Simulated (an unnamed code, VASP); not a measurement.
# Cross-check of Ti2AlC between VASP and the unnamed code

One calculation is typed for both programs; each brings its own data sets. How far apart do they land? The cell is taken from a series of runs on this material, whose earlier steps may have relaxed, scaled, displaced or heated it; both programs get it as it stands.

Main program and level: unnamed code; plane waves, with VASP 6.6.1 beside it; PBE.

## (1) The structure

Symmetry: P6_3/mmc, No. 194, hexagonal system. Conventional cell: a = 3.057 Å, b = 3.057 Å, c = 13.686 Å, α = 90.00°, β = 90.00°, γ = 120.00°. Nearest to Ti lie 3 C at 2.11 Å and 3 Al at 2.88 Å and 3 Ti at 2.90 Å. Nearest to Al lie 6 Ti at 2.88 Å and 6 Al at 3.06 Å. C has 6 Ti at 2.11 Å nearest. Farther neighbours are not listed.

As a file:

```
Ti Al C
1.0
     3.05745    0.00000    0.00000
    -1.52872    2.64783    0.00000
     0.00000    0.00000   13.68598
Ti Al C
4 2 2
Direct
  0.33333 0.66667 0.08401
  0.66667 0.33333 0.58401
  0.66667 0.33333 0.91599
  0.33333 0.66667 0.41599
  0.33333 0.66667 0.75000
  0.66667 0.33333 0.25000
  0.00000 0.00000 0.00000
  0.00000 0.00000 0.50000
```

## (2) VASP: relaxation of cell and atoms, PBE

The relaxed volume is the usual yardstick between codes: in a stiff, nearly cubic crystal its relative difference is about their pressure difference at one cell divided by the bulk modulus.

Lines of VASP's logs that name or quote its potential files are left out.

INCAR reads:

```
SYSTEM = Ti2AlC
PREC = Accurate
ENCUT = 600
EDIFF = 1E-07
NELM = 120
ISMEAR = 1
SIGMA = 0.25
LREAL = .FALSE.
ALGO = Normal
GGA = PE
NBANDS = 39
LASPH = .TRUE.
LORBIT = 11
LWAVE = .FALSE.
LCHARG = .FALSE.
ISIF = 3
IBRION = 2
NSW = 80
EDIFFG = -0.005
GGA_COMPAT = .FALSE.
NELMIN = 4
KPAR = 2
```

POSCAR reads:

```
Ti2AlC
1.0
    3.0574480000      0.0000000000      0.0000000000
   -1.5287240000      2.6478280000      0.0000000000
    0.0000000000      0.0000000000     13.6859800000
Ti Al C
4 2 2
Direct
    0.3333333963      0.6666667926      0.0840131288
    0.6666666037      0.3333332074      0.5840131288
    0.6666666037      0.3333332074      0.9159868712
    0.3333333963      0.6666667926      0.4159868712
    0.3333333963      0.6666667926      0.7500000000
    0.6666666037      0.3333332074      0.2500000000
    0.0000000000      0.0000000000      0.0000000000
    0.0000000000      0.0000000000      0.5000000000
```

KPOINTS reads:

```
Automatic mesh
0
Gamma
21 21 4
0 0 0
```

The projector-augmented-wave data sets are Ti_sv, Al and C (PBE family, release 64).

Command:

```
$ mpirun -np 2 vasp_std
```

Numbers of over 12 decimals in the logs are rounded to 6 here.

What it wrote:

```text
[banner, memory and clock lines left out]
running    2 mpi-ranks, on    1 nodes
 distrk:  each k-point on    1 cores,    2 groups
 distr:  one band on    1 cores,    1 groups

 POSCAR found type information on POSCAR TiAlC
 POSCAR found :  3 types and       8 ions
 LDA part: xc-table for (Slater+PW92), standard interpolation
 POSCAR, INCAR and KPOINTS ok, starting setup
 FFT: planning ... GRIDC
 FFT: planning ... GRID_SOFT
 FFT: planning ... GRID
 WAVECAR not read
 entering main loop
       N       E                     dE             d eps       ncg     rms          rms(c)
DAV:   1     0.823056347849E+03    0.82306E+03   -0.33023E+04 11232   0.201E+03
DAV:   2     0.492425120072E+02   -0.77381E+03   -0.75403E+03 11253   0.590E+02
DAV:   3    -0.663602759500E+02   -0.11560E+03   -0.11182E+03 17540   0.186E+02
DAV:   4    -0.782266162427E+02   -0.11866E+02   -0.11801E+02 16288   0.578E+01
DAV:   5    -0.789973084329E+02   -0.77069E+00   -0.77019E+00 17514   0.132E+01    0.305E+01
DAV:   6    -0.629488661547E+02    0.16048E+02   -0.12678E+02 15551   0.693E+01    0.812E+00
DAV:   7    -0.629599133986E+02   -0.11047E-01   -0.13527E+01 16474   0.201E+01    0.548E+00
DAV:   8    -0.629569103460E+02    0.30031E-02   -0.76300E-01 16310   0.490E+00    0.191E+00
DAV:   9    -0.629571504405E+02   -0.24009E-03   -0.24284E-01 16429   0.274E+00    0.822E-01
DAV:  10    -0.629607973077E+02   -0.36469E-02   -0.25132E-02 15787   0.114E+00    0.366E-01
DAV:  11    -0.629614278865E+02   -0.63058E-03   -0.84690E-03 15598   0.567E-01    0.465E-02
DAV:  12    -0.629614816129E+02   -0.53726E-04   -0.98355E-04 17107   0.216E-01    0.270E-02
DAV:  13    -0.629614670791E+02    0.14534E-04   -0.10034E-04 16536   0.595E-02    0.380E-03
DAV:  14    -0.629614681468E+02   -0.10678E-05   -0.63397E-06 15736   0.169E-02    0.276E-03
DAV:  15    -0.629614685337E+02   -0.38685E-06   -0.65433E-07 13088   0.524E-03    0.144E-03
DAV:  16    -0.629614682515E+02    0.28217E-06   -0.12282E-07  8848   0.271E-03    0.422E-04
DAV:  17    -0.629614682853E+02   -0.33769E-07   -0.27616E-08  8542   0.123E-03
   1 F= -.62961468E+02 E0= -.62963832E+02  d E =-.629615E+02
[...]
2 F= -.62964743E+02 E0= -.62967162E+02  d E =-.327490E-02
[...]
3 F= -.62965732E+02 E0= -.62968133E+02  d E =-.426377E-02
[...]
4 F= -.62966776E+02 E0= -.62969144E+02  d E =-.104364E-02
[...]
5 F= -.62966821E+02 E0= -.62969196E+02  d E =-.108942E-02
 curvature:  -0.47 expect dE=-0.727E-04 dE for cont linesearch -0.338E-09
 trial: gam= 0.05921 g(F)=  0.246E-07 g(S)=  0.154E-03 ort =-0.156E-05 (trialstep = 0.903E+00)
 search vector abs. value=  0.165E-03
 bond charge predicted
       N       E                     dE             d eps       ncg     rms          rms(c)
DAV:   1    -0.629669746637E+02   -0.15320E-03   -0.15318E-02 12609   0.138E+00    0.108E-01
DAV:   2    -0.629669668770E+02    0.77867E-05   -0.25725E-03 12063   0.371E-01    0.626E-02
DAV:   3    -0.629669098484E+02    0.57029E-04   -0.23040E-04 16893   0.112E-01    0.211E-02
DAV:   4    -0.629669024250E+02    0.74234E-05   -0.51980E-05 15421   0.467E-02    0.550E-03
DAV:   5    -0.629669022565E+02    0.16845E-06   -0.60542E-06 16296   0.149E-02    0.308E-03
DAV:   6    -0.629669018947E+02    0.36185E-06   -0.79331E-07 13114   0.654E-03    0.112E-03
DAV:   7    -0.629669017569E+02    0.13779E-06   -0.30041E-07 11040   0.358E-03    0.331E-04
DAV:   8    -0.629669017478E+02    0.90822E-08   -0.34839E-08  8269   0.195E-03
   6 F= -.62966902E+02 E0= -.62969299E+02  d E =-.802761E-04
 trial-energy change:   -0.000080  1 .order   -0.000081   -0.000139   -0.000023
 step:   1.0865(harm=  1.0812)  dis= 0.00043  next Energy=   -62.966904 (dE=-0.826E-04)
 reached required accuracy - stopping structural energy minimisation
```

Hardware: 2 MPI ranks of Intel Xeon Platinum 8488C (Sapphire Rapids), shared host.

From OUTCAR (step 2):

```text
ion  position               nearest neighbor table
   1  0.333  0.667  0.084-   7 2.11   7 2.11   7 2.11   6 2.88   6 2.88   6 2.88   3 2.90   3 2.90
                             3 2.90
   2  0.667  0.333  0.584-   8 2.11   8 2.11   8 2.11   5 2.88   5 2.88   5 2.88   4 2.90   4 2.90
                             4 2.90
   3  0.667  0.333  0.916-   7 2.11   7 2.11   7 2.11   5 2.88   5 2.88   5 2.88   1 2.90   1 2.90
                             1 2.90
   4  0.333  0.667  0.416-   8 2.11   8 2.11   8 2.11   6 2.88   6 2.88   6 2.88   2 2.90   2 2.90
                             2 2.90
   5  0.333  0.667  0.750-   2 2.88   3 2.88   2 2.88   3 2.88   2 2.88   3 2.88
   6  0.667  0.333  0.250-   1 2.88   4 2.88   1 2.88   4 2.88   1 2.88   4 2.88
   7  0.000  0.000  0.000-   1 2.11   3 2.11   3 2.11   1 2.11   3 2.11   1 2.11
   8  0.000  0.000  0.500-   2 2.11   4 2.11   2 2.11   4 2.11   2 2.11   4 2.11

  LATTYP: Found a hexagonal cell.
 ALAT       =     3.0574480000
 C/A-ratio  =     4.4762756390

 Subroutine GETGRP returns: Found 24 space group operations
 (whereof 12 operations were pure point group operations)

The static configuration has the point symmetry D_3d.
 The point group associated with its full space group is D_6h.

 Found    144 irreducible k-points:

   k-points           NKPTS =    144   k-points in BZ     NKDIM =    144   number of bands    NBANDS=     39

   dimension x,y,z NGX =    24 NGY =   24 NGZ =  112
   dimension x,y,z NGXF=    48 NGYF=   48 NGZF=  224

   ENCUT  =  600.0 eV  44.10 Ry    6.64 a.u.   6.11  6.11 27.33*2*pi/ulx,y,z

   NELECT =      62.0000    total number of electrons

 k-points in reciprocal lattice and weights: Automatic mesh
   0.00000000  0.00000000  0.00000000       0.001
   0.04761905 -0.00000000  0.00000000       0.003
   0.09523810 -0.00000000  0.00000000       0.003
   0.14285714 -0.00000000  0.00000000       0.003
   0.19047619 -0.00000000  0.00000000       0.003
   0.23809524 -0.00000000  0.00000000       0.003
   0.28571429 -0.00000000  0.00000000       0.003
   0.33333333 -0.00000000  0.00000000       0.003
   0.38095238 -0.00000000  0.00000000       0.003
[...]
0.33333333  0.28571429  0.50000000       0.007
   0.33333333  0.33333333  0.50000000       0.001

 average (electrostatic) potential at core
       1 -72.6241       2 -72.6241       3 -72.6241       4 -72.6241       5 -71.7667
       6 -71.7667       7 -45.8565       8 -45.8565

 E-fermi :   7.9624

 k-point     1 :       0.0000    0.0000    0.0000
  band No.  band energies     occupation
    ...
     24       5.6562      2.00000
     25       5.6596      2.00000
     26       5.6596      2.00000
     27       5.6865      2.00000
     28       6.6127      2.00000
     29       8.3657     -0.04491
     30       8.6685     -0.00048
     31       8.8535     -0.00001
     32       8.8535     -0.00001
     33       8.8725     -0.00000
    ...

 k-point     2 :       0.0476   -0.0000    0.0000
  band No.  band energies     occupation
    ...
     24       5.5955      2.00000
     25       5.6628      2.00000
     26       5.6661      2.00000
     27       5.9323      2.00000
     28       6.6129      2.00000
     29       8.3634     -0.04576
     30       8.6790     -0.00039
     31       8.7911     -0.00003
     32       8.8154     -0.00002
     33       8.8820     -0.00000
    ...

 k-point     3 :       0.0952   -0.0000    0.0000
  band No.  band energies     occupation
    ...
     24       5.4278      2.00000
     25       5.6798      2.00000
     26       5.6831      2.00000
     27       6.1448      2.00000
     28       6.6233      2.00000
     29       8.3486     -0.05121
     30       8.6131     -0.00145
     31       8.6136     -0.00143
     32       8.7399     -0.00010
     33       8.9622     -0.00000
    ...

  Total       -0.0111368     -0.0111368      0.0213715      0.0000000     -0.0000000      0.0000000
  in kB       -0.1594848     -0.1594848      0.3060501      0.0000000     -0.0000000      0.0000000
  external PRESSURE =      -0.0043065 kB  Pullay stress =       0.0000000 kB

  energy-cutoff  :      600.00
  volume of cell :      111.88
      direct lattice vectors                 reciprocal lattice vectors
     3.066882044  0.000000000  0.000000000     0.326064057  0.188253145 -0.000000000
    -1.533441022  2.655998125 -0.000000000     0.000000000  0.376506290 -0.000000000
     0.000000000  0.000000000 13.734966891     0.000000000  0.000000000  0.072806874

 POSITION                                       TOTAL-FORCE (eV/Angst)
 -----------------------------------------------------------------------------------
      0.00000      1.77067      1.14529        -0.000000      0.000000     -0.000066
      1.53344      0.88533      8.01277         0.000000     -0.000000     -0.000066
      1.53344      0.88533     12.58968         0.000000      0.000000      0.000066
      0.00000      1.77067      5.72220        -0.000000      0.000000      0.000066
      0.00000      1.77067     10.30123        -0.000000      0.000000     -0.000000
      1.53344      0.88533      3.43374        -0.000000      0.000000     -0.000000
      1.53344      2.65600      0.00000        -0.000000      0.000000     -0.000000
      1.53344      2.65600      6.86748        -0.000000      0.000000     -0.000000
 -----------------------------------------------------------------------------------
    total drift:                               -0.000090     -0.000511      0.000013

  FREE ENERGIE OF THE ION-ELECTRON SYSTEM (eV)
  ---------------------------------------------------
  free  energy   TOTEN  =       -62.9669017478 eV

  energy  without entropy=      -62.9740923872  energy(sigma->0) =      -62.96929863

 reached required accuracy - stopping structural energy minimisation

 total charge
# of ion       s       p       d       tot
------------------------------------------
    1        2.200   6.206   1.939  10.344
    2        2.200   6.206   1.939  10.344
    3        2.200   6.206   1.939  10.344
    4        2.200   6.206   1.939  10.344
    5        0.434   0.355   0.000   0.789
    6        0.434   0.355   0.000   0.789
    7        0.896   1.550   0.000   2.446
    8        0.896   1.550   0.000   2.446
--------------------------------------------------
tot         11.459  28.634   7.754  47.847

[... 3 further parts left out ...]
```

CONTCAR:

```
Ti2AlC
   1.00000000000000
     3.0668820436821305    0.0000000000000000    0.0000000000000000
    -1.5334410218410652    2.6559981248274642   -0.0000000000000000
     0.0000000000000000    0.0000000000000000   13.7349668908718368
  Ti              Al              C
     4     2     2
Direct
     0.3333333962999987    0.6666667925999974    0.0833847491458176
     0.6666666037000013    0.3333332074000026    0.5833847491458175
     0.6666666037000013    0.3333332074000026    0.9166152508541825
     0.3333333962999987    0.6666667925999974    0.4166152508541824
     0.3333333962999987    0.6666667925999974    0.7500000000000000
     0.6666666037000013    0.3333332074000026    0.2500000000000000
     1.0000000000000000    1.0000000000000000    0.0000000000000000
     1.0000000000000000    1.0000000000000000    0.5000000000000000
```

(Continued in part 2 of 2.)

[Lines on the potential files, build, host, timing and source positions are cut from VASP's logs without a mark.]

[Logs are printed without paths, hosts, clocks, repeated set-up lines and the standing remarks that a program may print on its own settings, such as how far it seeks lower states.]

[Hosts, paths, dates, database ids (printed as entryN), source tags and the programs' standing remarks are cut or masked in the printed files.]

[VASP runs that did not converge can be left out without a line of their own.]
